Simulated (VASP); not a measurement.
# Gd2CCl2: the band gap up a ladder of functionals, part 3 of 3

How does the gap of Gd2CCl2 depend on the functional? The start is a cell from a database of measured crystal structures.

VASP 6.6.1, plane waves and PAW; the level of theory is named at each step.

So far, least gap on mesh and path (eV): step 8 (bands, level LDA, k 4×4×2) 0.748; step 9 (bands, level PBEsol, k 4×4×2) 0.767; step 10 (bands, level r2SCAN, k 4×4×2) 1.08; step 12 (bands, level AM05, k 4×4×2) 0.794; step 15 (bands, level HSE06, k 4×4×2) 1.54.

### Step 16. Bands with B3LYP, k 4×4×2

This step: B3LYP, spin-polarised from an antiferromagnetic start; plane waves and PAW (Gd, C, Cl) (VASP 6.6.1).

B3LYP, with a fifth of exact exchange, was fitted to molecules.

INCAR reads:

```
SYSTEM = Gd2CCl2
PREC = Accurate
ENCUT = 520
EDIFF = 1E-06
NELM = 100
ISMEAR = 0
SIGMA = 0.02
LREAL = .FALSE.
ALGO = Normal
LHFCALC = .TRUE.
AEXX = 0.2
GGA = B3
AGGAX = 0.72
AGGAC = 0.81
ALDAC = 0.19
LASPH = .TRUE.
NBANDS = 35
ISPIN = 2
MAGMOM = 6.89 -6.89 0 0.02 -0.02
LMAXMIX = 6
PRECFOCK = Fast
HFRCUT = -1
LORBIT = 11
LWAVE = .FALSE.
LCHARG = .FALSE.
KPAR = 4
```

POSCAR reads:

```
Gd2CCl2
1.0
    3.7633000000      0.0000000000      0.0000000000
   -1.8816500000      3.2591134021      0.0000000000
    0.0000000000      0.0000000000      9.4593000000
Gd C Cl
2 1 2
Direct
    0.3333333333      0.6666666667      0.3547500000
    0.6666666667      0.3333333333      0.6452500000
    0.0000000000      0.0000000000      0.5000000000
    0.3333333333      0.6666666667      0.8343000000
    0.6666666667      0.3333333333      0.1657000000
```

KPOINTS reads:

```
Automatic mesh
0
Gamma
4 4 2
0 0 0
```

KPOINTS_OPT reads:

```
Line mode
6
Line-mode
Reciprocal
  0.00000000   0.00000000   0.00000000 GAMMA
  0.50000000   0.00000000   0.00000000 M

  0.50000000   0.00000000   0.00000000 M
  0.33333333   0.33333333   0.00000000 K

  0.33333333   0.33333333   0.00000000 K
  0.00000000   0.00000000   0.00000000 GAMMA

  0.00000000   0.00000000   0.00000000 GAMMA
  0.00000000   0.00000000   0.50000000 A

  0.00000000   0.00000000   0.50000000 A
  0.50000000   0.00000000   0.50000000 L

  0.50000000   0.00000000   0.50000000 L
  0.33333333   0.33333333   0.50000000 H

  0.33333333   0.33333333   0.50000000 H
  0.00000000   0.00000000   0.50000000 A

  0.50000000   0.00000000   0.50000000 L
  0.50000000   0.00000000   0.00000000 M

  0.33333333   0.33333333   0.00000000 K
  0.33333333   0.33333333   0.50000000 H
```

PAW data sets: Gd, C and Cl (PBE family, release 64).

Started as:

```
$ mpirun -np 8 vasp_std
```

Wall time 53 min (8 MPI ranks of Intel Xeon 6975P-C (Granite Rapids), shared host); peak memory 2.6 GiB.

The k-mesh is coarse for unscreened exact exchange, which converges slowly with it.

Spin up. The electronic bands at the labelled points (eV, zero at the valence-band top; v1 is the highest filled band, c1 the lowest empty one):

```
          point     v4     v3     v2     v1    c1    c2    c3    c4
              Γ  -3.23  -0.85  -0.08  -0.08  4.17  4.17  4.29  4.81
0.60 of the way  -3.35  -0.92  -0.58  -0.08  2.59  4.80  5.07  5.11
              M  -3.43  -1.18  -0.18  -0.02  2.02  4.89  5.14  5.19
0.60 of the way  -3.72  -1.08  -0.53  -0.19  3.17  4.95  5.04  5.10
              K  -3.74  -0.93  -0.82  -0.19  4.40  4.54  4.57  5.22
0.40 of the way  -3.55  -0.95  -0.54  -0.30  3.42  3.87  5.12  5.17
              Γ  -3.23  -0.85  -0.08  -0.08  4.17  4.17  4.29  4.81
0.60 of the way  -3.18  -1.05  -0.09  -0.09  4.18  4.18  4.28  4.87
              A  -3.16  -1.17  -0.10  -0.10  4.18  4.18  4.27  4.89
0.40 of the way  -3.25  -0.84  -0.53  -0.12  3.14  4.53  4.76  5.07
              L  -3.51  -1.29  -0.20   0.00  2.11  4.83  5.13  5.19
0.40 of the way  -3.55  -1.22  -0.31  -0.19  2.69  4.95  5.06  5.15
              H  -3.76  -0.93  -0.82  -0.19  4.48  4.60  4.62  5.20
0.40 of the way  -3.52  -0.94  -0.50  -0.30  3.35  3.87  5.13  5.16
              A  -3.16  -1.17  -0.10  -0.10  4.18  4.18  4.27  4.89
      jump to L  -3.51  -1.29  -0.20   0.00  2.11  4.83  5.13  5.19
0.40 of the way  -3.47  -1.25  -0.19  -0.01  2.08  4.85  5.13  5.19
              M  -3.43  -1.18  -0.18  -0.02  2.02  4.89  5.14  5.19
      jump to K  -3.74  -0.93  -0.82  -0.19  4.40  4.54  4.57  5.22
0.60 of the way  -3.75  -0.93  -0.82  -0.19  4.45  4.57  4.61  5.22
              H  -3.76  -0.93  -0.82  -0.19  4.48  4.60  4.62  5.20
```

Of the projections kept (Gd, C, Cl), the largest for each band there; the rest of the weight can lie on other orbitals:

| point | v4 | v3 | v2 | v1 | c1 | c2 | c3 | c4 |
| --- | --- | --- | --- | --- | --- | --- | --- | --- |
| Γ | Cl 0.92 | Cl 0.43 | C 0.51 | C 0.51 | Gd 0.99 | Gd 0.99 | Gd 0.95 | Gd 0.90 |
| M | Cl 0.93 | C 0.43 | C 0.58 | C 0.56 | Gd 0.95 | Gd 0.96 | Gd 0.99 | Gd 1.00 |
| K | Cl 0.93 | C 0.50 | C 0.52 | C 0.60 | Gd 0.90 | Gd 0.90 | Gd 0.90 | Gd 0.99 |
| Γ | Cl 0.92 | Cl 0.43 | C 0.51 | C 0.51 | Gd 0.99 | Gd 0.99 | Gd 0.95 | Gd 0.90 |
| A | Cl 0.93 | C 0.39 | C 0.51 | C 0.51 | Gd 0.99 | Gd 0.99 | Gd 0.95 | Gd 0.93 |
| L | Cl 0.91 | C 0.45 | C 0.59 | C 0.56 | Gd 0.92 | Gd 0.95 | Gd 0.99 | Gd 1.00 |

The gap is 2.02 eV, indirect. The direct gap lies only 0.015 eV higher. Against LDA that is +1.27 eV; this run took 21 times the core time, on fewer points of the path.

### Step 17. Bands with HSE03, k 4×4×2

This step: HSE03, spin-polarised from an antiferromagnetic start; plane waves and PAW (Gd, C, Cl) (VASP 6.6.1).

HSE03, as typed here, screens exact exchange more strongly than HSE06 (HFSCREEN 0.3 against 0.2).

INCAR: that of step 16 with these lines changed.

```diff
@@ -10,7 +10,5 @@
 LHFCALC = .TRUE.
-AEXX = 0.2
-GGA = B3
-AGGAX = 0.72
-AGGAC = 0.81
-ALDAC = 0.19
+AEXX = 0.25
+GGA = PE
+HFSCREEN = 0.3
 LASPH = .TRUE.
@@ -21,3 +19,2 @@
 PRECFOCK = Fast
-HFRCUT = -1
 LORBIT = 11
```

POSCAR is that of step 16.

KPOINTS is that of step 16.

KPOINTS_OPT is that of step 16.

Started as:

```
$ mpirun -np 8 vasp_std
```

Wall time 36 min (8 MPI ranks); peak memory 3.2 GiB; 4.8 h of CPU time.

Spin up. The electronic bands at the labelled points (eV, zero at the valence-band top; v1 is the highest filled band, c1 the lowest empty one):

| point | v4 | v3 | v2 | v1 | c1 | c2 | c3 | c4 |
| --- | --- | --- | --- | --- | --- | --- | --- | --- |
| Γ | -3.22 | -0.89 | -0.07 | -0.07 | 3.59 | 3.59 | 3.76 | 4.40 |
| 0.60 of the way | -3.34 | -0.96 | -0.62 | -0.07 | 1.93 | 4.40 | 4.88 | 4.92 |
| M | -3.42 | -1.26 | -0.21 | -0.01 | 1.33 | 4.61 | 5.16 | 5.30 |
| 0.60 of the way | -3.72 | -1.14 | -0.58 | -0.22 | 2.54 | 4.62 | 4.88 | 5.02 |
| K | -3.74 | -0.98 | -0.86 | -0.21 | 3.83 | 4.04 | 4.09 | 5.22 |
| 0.40 of the way | -3.55 | -1.00 | -0.56 | -0.34 | 2.81 | 3.28 | 5.06 | 5.11 |
| Γ | -3.22 | -0.89 | -0.07 | -0.07 | 3.59 | 3.59 | 3.76 | 4.40 |
| 0.60 of the way | -3.16 | -1.09 | -0.08 | -0.08 | 3.60 | 3.60 | 3.74 | 4.52 |
| A | -3.15 | -1.20 | -0.08 | -0.08 | 3.60 | 3.60 | 3.73 | 4.56 |
| 0.40 of the way | -3.24 | -0.86 | -0.57 | -0.11 | 2.49 | 4.01 | 4.27 | 4.86 |
| L | -3.50 | -1.37 | -0.23 | 0.00 | 1.42 | 4.54 | 5.10 | 5.30 |
| 0.40 of the way | -3.55 | -1.29 | -0.36 | -0.22 | 2.05 | 4.73 | 4.88 | 5.18 |
| H | -3.75 | -0.98 | -0.87 | -0.21 | 3.92 | 4.11 | 4.17 | 5.20 |
| 0.40 of the way | -3.53 | -1.00 | -0.53 | -0.34 | 2.72 | 3.28 | 5.06 | 5.10 |
| A | -3.15 | -1.20 | -0.08 | -0.08 | 3.60 | 3.60 | 3.73 | 4.56 |
| jump to L | -3.50 | -1.37 | -0.23 | 0.00 | 1.42 | 4.54 | 5.10 | 5.30 |
| 0.40 of the way | -3.46 | -1.33 | -0.23 | -0.01 | 1.39 | 4.56 | 5.12 | 5.30 |
| M | -3.42 | -1.26 | -0.21 | -0.01 | 1.33 | 4.61 | 5.16 | 5.30 |
| jump to K | -3.74 | -0.98 | -0.86 | -0.21 | 3.83 | 4.04 | 4.09 | 5.22 |
| 0.60 of the way | -3.75 | -0.98 | -0.87 | -0.21 | 3.89 | 4.08 | 4.14 | 5.21 |
| H | -3.75 | -0.98 | -0.87 | -0.21 | 3.92 | 4.11 | 4.17 | 5.20 |

Of the projections kept (Gd, C, Cl), the largest for each band there; the rest of the weight can lie on other orbitals:

```
point       v4       v3      v2      v1       c1       c2       c3       c4
    Γ  Cl 0.93  Cl 0.45  C 0.51  C 0.51  Gd 0.99  Gd 0.99  Gd 0.93  Gd 0.80
    M  Cl 0.94   C 0.41  C 0.58  C 0.56  Gd 0.94  Gd 0.90  Gd 0.98  Gd 1.00
    K  Cl 0.93   C 0.50  C 0.52  C 0.60  Gd 0.86  Gd 0.82  Gd 0.84  Gd 0.96
    Γ  Cl 0.93  Cl 0.45  C 0.51  C 0.51  Gd 0.99  Gd 0.99  Gd 0.93  Gd 0.80
    A  Cl 0.94   C 0.38  C 0.52  C 0.52  Gd 0.98  Gd 0.98  Gd 0.93  Gd 0.88
    L  Cl 0.92   C 0.44  C 0.58  C 0.56  Gd 0.91  Gd 0.90  Gd 0.98  Gd 1.00
```

The gap is 1.33 eV, indirect. The direct gap lies only 0.014 eV higher. Against LDA that is +0.58 eV; this run took 14 times the core time, on fewer points of the path.

### Step 18. Bands with PBEsol + SOC

This step: PBEsol, spin-orbit coupling, spin-polarised from an antiferromagnetic start; plane waves and PAW (Gd, C, Cl) (VASP 6.6.1).

Spin-orbit coupling needs spinors and the noncollinear program, where each band holds one electron.

INCAR reads:

```
SYSTEM = Gd2CCl2
PREC = Accurate
ENCUT = 520
EDIFF = 1E-06
NELM = 150
ISMEAR = 0
SIGMA = 0.02
LREAL = .FALSE.
ALGO = Normal
GGA = PS
LNONCOLLINEAR = .TRUE.
MAGMOM = 0 0 6.89 0 0 -6.89 0 0 0 0 0 0.02 0 0 -0.02
NBANDS = 66
GGA_COMPAT = .FALSE.
LASPH = .TRUE.
LSORBIT = .TRUE.
LORBMOM = .TRUE.
ISYM = -1
LMAXMIX = 6
AMIX = 0.2
BMIX = 1E-04
AMIX_MAG = 0.8
BMIX_MAG = 1E-04
LORBIT = 11
LWAVE = .FALSE.
LCHARG = .FALSE.
KPAR = 4
NCORE = 2
```

POSCAR is that of step 17.

KPOINTS reads:

```
Automatic mesh
0
Gamma
5 5 2
0 0 0
```

KPOINTS_OPT: that of step 17 with these lines changed.

```diff
@@ -1,3 +1,3 @@
 Line mode
-6
+16
 Line-mode
```

Started as:

```
$ mpirun -np 8 vasp_ncl
```

Run time: 12 min. Hardware: 8 MPI ranks; peak memory 5.7 GiB.

Electronic bands along the path, in eV, zero at the valence-band top; v1 is the highest filled band, c1 the lowest empty one:

```csv
point,v4,v3,v2,v1,c1,c2,c3,c4
Γ,-0.13,-0.13,-0.11,-0.11,1.48,1.49,1.78,1.78
0.53 of the way,-0.64,-0.63,-0.12,-0.12,1.31,1.31,1.63,1.63
M,-0.22,-0.22,-0.01,-0.01,0.74,0.74,1.57,1.57
0.47 of the way,-0.47,-0.46,-0.17,-0.17,1.35,1.35,1.59,1.59
K,-0.83,-0.83,-0.20,-0.20,1.54,1.54,1.66,1.66
0.47 of the way,-0.59,-0.59,-0.31,-0.31,1.46,1.46,1.69,1.69
Γ,-0.13,-0.13,-0.11,-0.11,1.48,1.49,1.78,1.78
0.53 of the way,-0.14,-0.14,-0.12,-0.12,1.48,1.48,1.78,1.78
A,-0.15,-0.14,-0.12,-0.12,1.48,1.48,1.78,1.78
0.47 of the way,-0.60,-0.60,-0.14,-0.14,1.37,1.37,1.67,1.67
L,-0.24,-0.23,0.00,0.00,0.82,0.82,1.57,1.57
0.47 of the way,-0.47,-0.46,-0.18,-0.18,1.40,1.40,1.59,1.59
H,-0.83,-0.83,-0.20,-0.20,1.54,1.54,1.66,1.66
0.47 of the way,-0.55,-0.55,-0.32,-0.32,1.45,1.45,1.69,1.69
A,-0.15,-0.14,-0.12,-0.12,1.48,1.48,1.78,1.78
jump to L,-0.24,-0.23,0.00,0.00,0.82,0.82,1.57,1.57
0.47 of the way,-0.23,-0.23,-0.01,-0.01,0.79,0.79,1.57,1.57
M,-0.22,-0.22,-0.01,-0.01,0.74,0.74,1.57,1.57
jump to K,-0.83,-0.83,-0.20,-0.20,1.54,1.54,1.66,1.66
0.47 of the way,-0.83,-0.83,-0.20,-0.20,1.54,1.54,1.66,1.66
H,-0.83,-0.83,-0.20,-0.20,1.54,1.54,1.66,1.66
```

Of the projections kept (Gd, C, Cl), the largest for each band there; the rest of the weight can lie on other orbitals:

| point | v4 | v3 | v2 | v1 | c1 | c2 | c3 | c4 |
| --- | --- | --- | --- | --- | --- | --- | --- | --- |
| Γ | Gd 0.43 | Gd 0.43 | C 0.45 | C 0.45 | Gd 0.99 | Gd 0.99 | Gd 0.98 | Gd 0.98 |
| M | C 0.55 | C 0.54 | C 0.51 | C 0.51 | Gd 0.94 | Gd 0.94 | Gd 1.00 | Gd 1.00 |
| K | C 0.48 | C 0.48 | C 0.57 | C 0.57 | Gd 1.00 | Gd 1.00 | Gd 1.00 | Gd 1.00 |
| Γ | Gd 0.43 | Gd 0.43 | C 0.45 | C 0.45 | Gd 0.99 | Gd 0.99 | Gd 0.98 | Gd 0.98 |
| A | Gd 0.43 | Gd 0.43 | C 0.45 | C 0.45 | Gd 1.00 | Gd 1.00 | Gd 0.98 | Gd 0.98 |
| L | C 0.56 | C 0.55 | C 0.50 | C 0.50 | Gd 0.91 | Gd 0.91 | Gd 1.00 | Gd 1.00 |

The gap is 0.74 eV, indirect, from L to M. The direct gap lies only 0.012 eV higher. Against PBEsol that is -0.03 eV, on another mesh; this run took 5.2 times the core time.

### Step 19. Bands with TB-mBJ + SOC

This step: TB-mBJ, spin-orbit coupling, spin-polarised from an antiferromagnetic start; plane waves and PAW (Gd, C, Cl) (VASP 6.6.1).

INCAR: that of step 18 with these lines changed.

```diff
@@ -9,3 +9,4 @@
 ALGO = Normal
-GGA = PS
+METAGGA = MBJ
+LASPH = .TRUE.
 LNONCOLLINEAR = .TRUE.
@@ -14,3 +15,2 @@
 GGA_COMPAT = .FALSE.
-LASPH = .TRUE.
 LSORBIT = .TRUE.
```

POSCAR is that of step 18.

KPOINTS is that of step 18.

KPOINTS_OPT is that of step 18.

Started as:

```
$ mpirun -np 8 vasp_ncl
```

Wall time 17 min (8 MPI ranks).

The run ended with an error.

VASP's message: “EDDAV: Call to ZHEGV failed. Returncode = 7 1 8”. No number of this run is used.

### Step 20. The ladder as a table

This step: ladder of functionals on one cell; plane waves and PAW (VASP 6.6.1).

This step runs nothing: it gathers the runs above.

A gap of 0 means none; cost is the wall time of each run, as given at its step, times its ranks, without the set-up around it; direct gaps are within one spin. Results by level, by row:

```
       level  gap (eV)  least direct gap (eV)  pressure (GPa)  largest site moment (μB)  cost (core minutes)
         LDA     0.748                  0.762            -4.9                     6.778                 20.7
      PBEsol     0.767                  0.781           -2.79                     6.792                 18.8
      r2SCAN     1.079                  1.093           -0.59                     6.795                 44.7
        AM05     0.794                  0.807            -2.2                     6.798                 13.9
       HSE06     1.537                  1.552               -                     6.886                  342
       B3LYP     2.021                  2.036               -                     6.877                  426
       HSE03      1.33                  1.344               -                     6.886                  289
PBEsol + SOC     0.741                  0.753           -2.91                         -                 98.4
```

### Step 21. Outcome

| Quantity | Value |
| --- | --- |
| gap, LDA | 0.748 eV |
| gap, PBEsol | 0.767 eV |
| gap, r2SCAN | 1.08 eV |
| gap, AM05 | 0.794 eV |
| gap, HSE06 | 1.54 eV |
| gap, B3LYP | 2.02 eV |
| gap, HSE03 | 1.33 eV |
| gap, PBEsol + SOC | 0.741 eV |

In words: For Gd2CCl2, without spin-orbit coupling, the functional decides between a gap of 0.748 eV (LDA) and 2.02 eV (B3LYP), while across these levels the cost spans a factor of 31. HSE06 moves the gap by +0.77 eV from PBEsol, at about 18 times the core time, though on fewer points of the path. Spin-orbit coupling changes the PBEsol gap by -0.03 eV (the two runs use different meshes). Adding the spin-orbit shift of PBEsol (-0.03 eV) to levels run without it gives estimates of 1.51 eV for HSE06, 2.00 eV for B3LYP and 1.30 eV for HSE03; the shift need not carry over unchanged. All levels use one geometry, and one mesh but for spin-orbit runs, kept coarse to afford the hybrids, so no gap here is fully converged. Costs come from a shared host, and the hybrids use PRECFOCK = Fast. Not obtained: TB-mBJ, because the run crashed. Not obtained: SCAN, because the run did not converge. Not obtained: TB-mBJ + SOC, because the run crashed. Only a few collinear orders were tried, on the cell as listed. These are single-particle gaps of a static lattice, without excitons or temperature.

[Lines on the potential files, build, host, timing and source positions are cut from VASP's logs without a mark.]

[Logs are printed without paths, hosts, clocks, repeated set-up lines and the standing remarks that a program may print on its own settings, such as how far it seeks lower states.]

[Hosts, paths, dates, database ids (printed as entryN), source tags and the programs' standing remarks are cut or masked in the printed files.]

[A measured line is paired with the nearest computed mode of its activity, which favours agreement.]

[In band tables of VASP the shares of atoms and orbitals are scaled to a sum of 1 inside the atoms' spheres.]
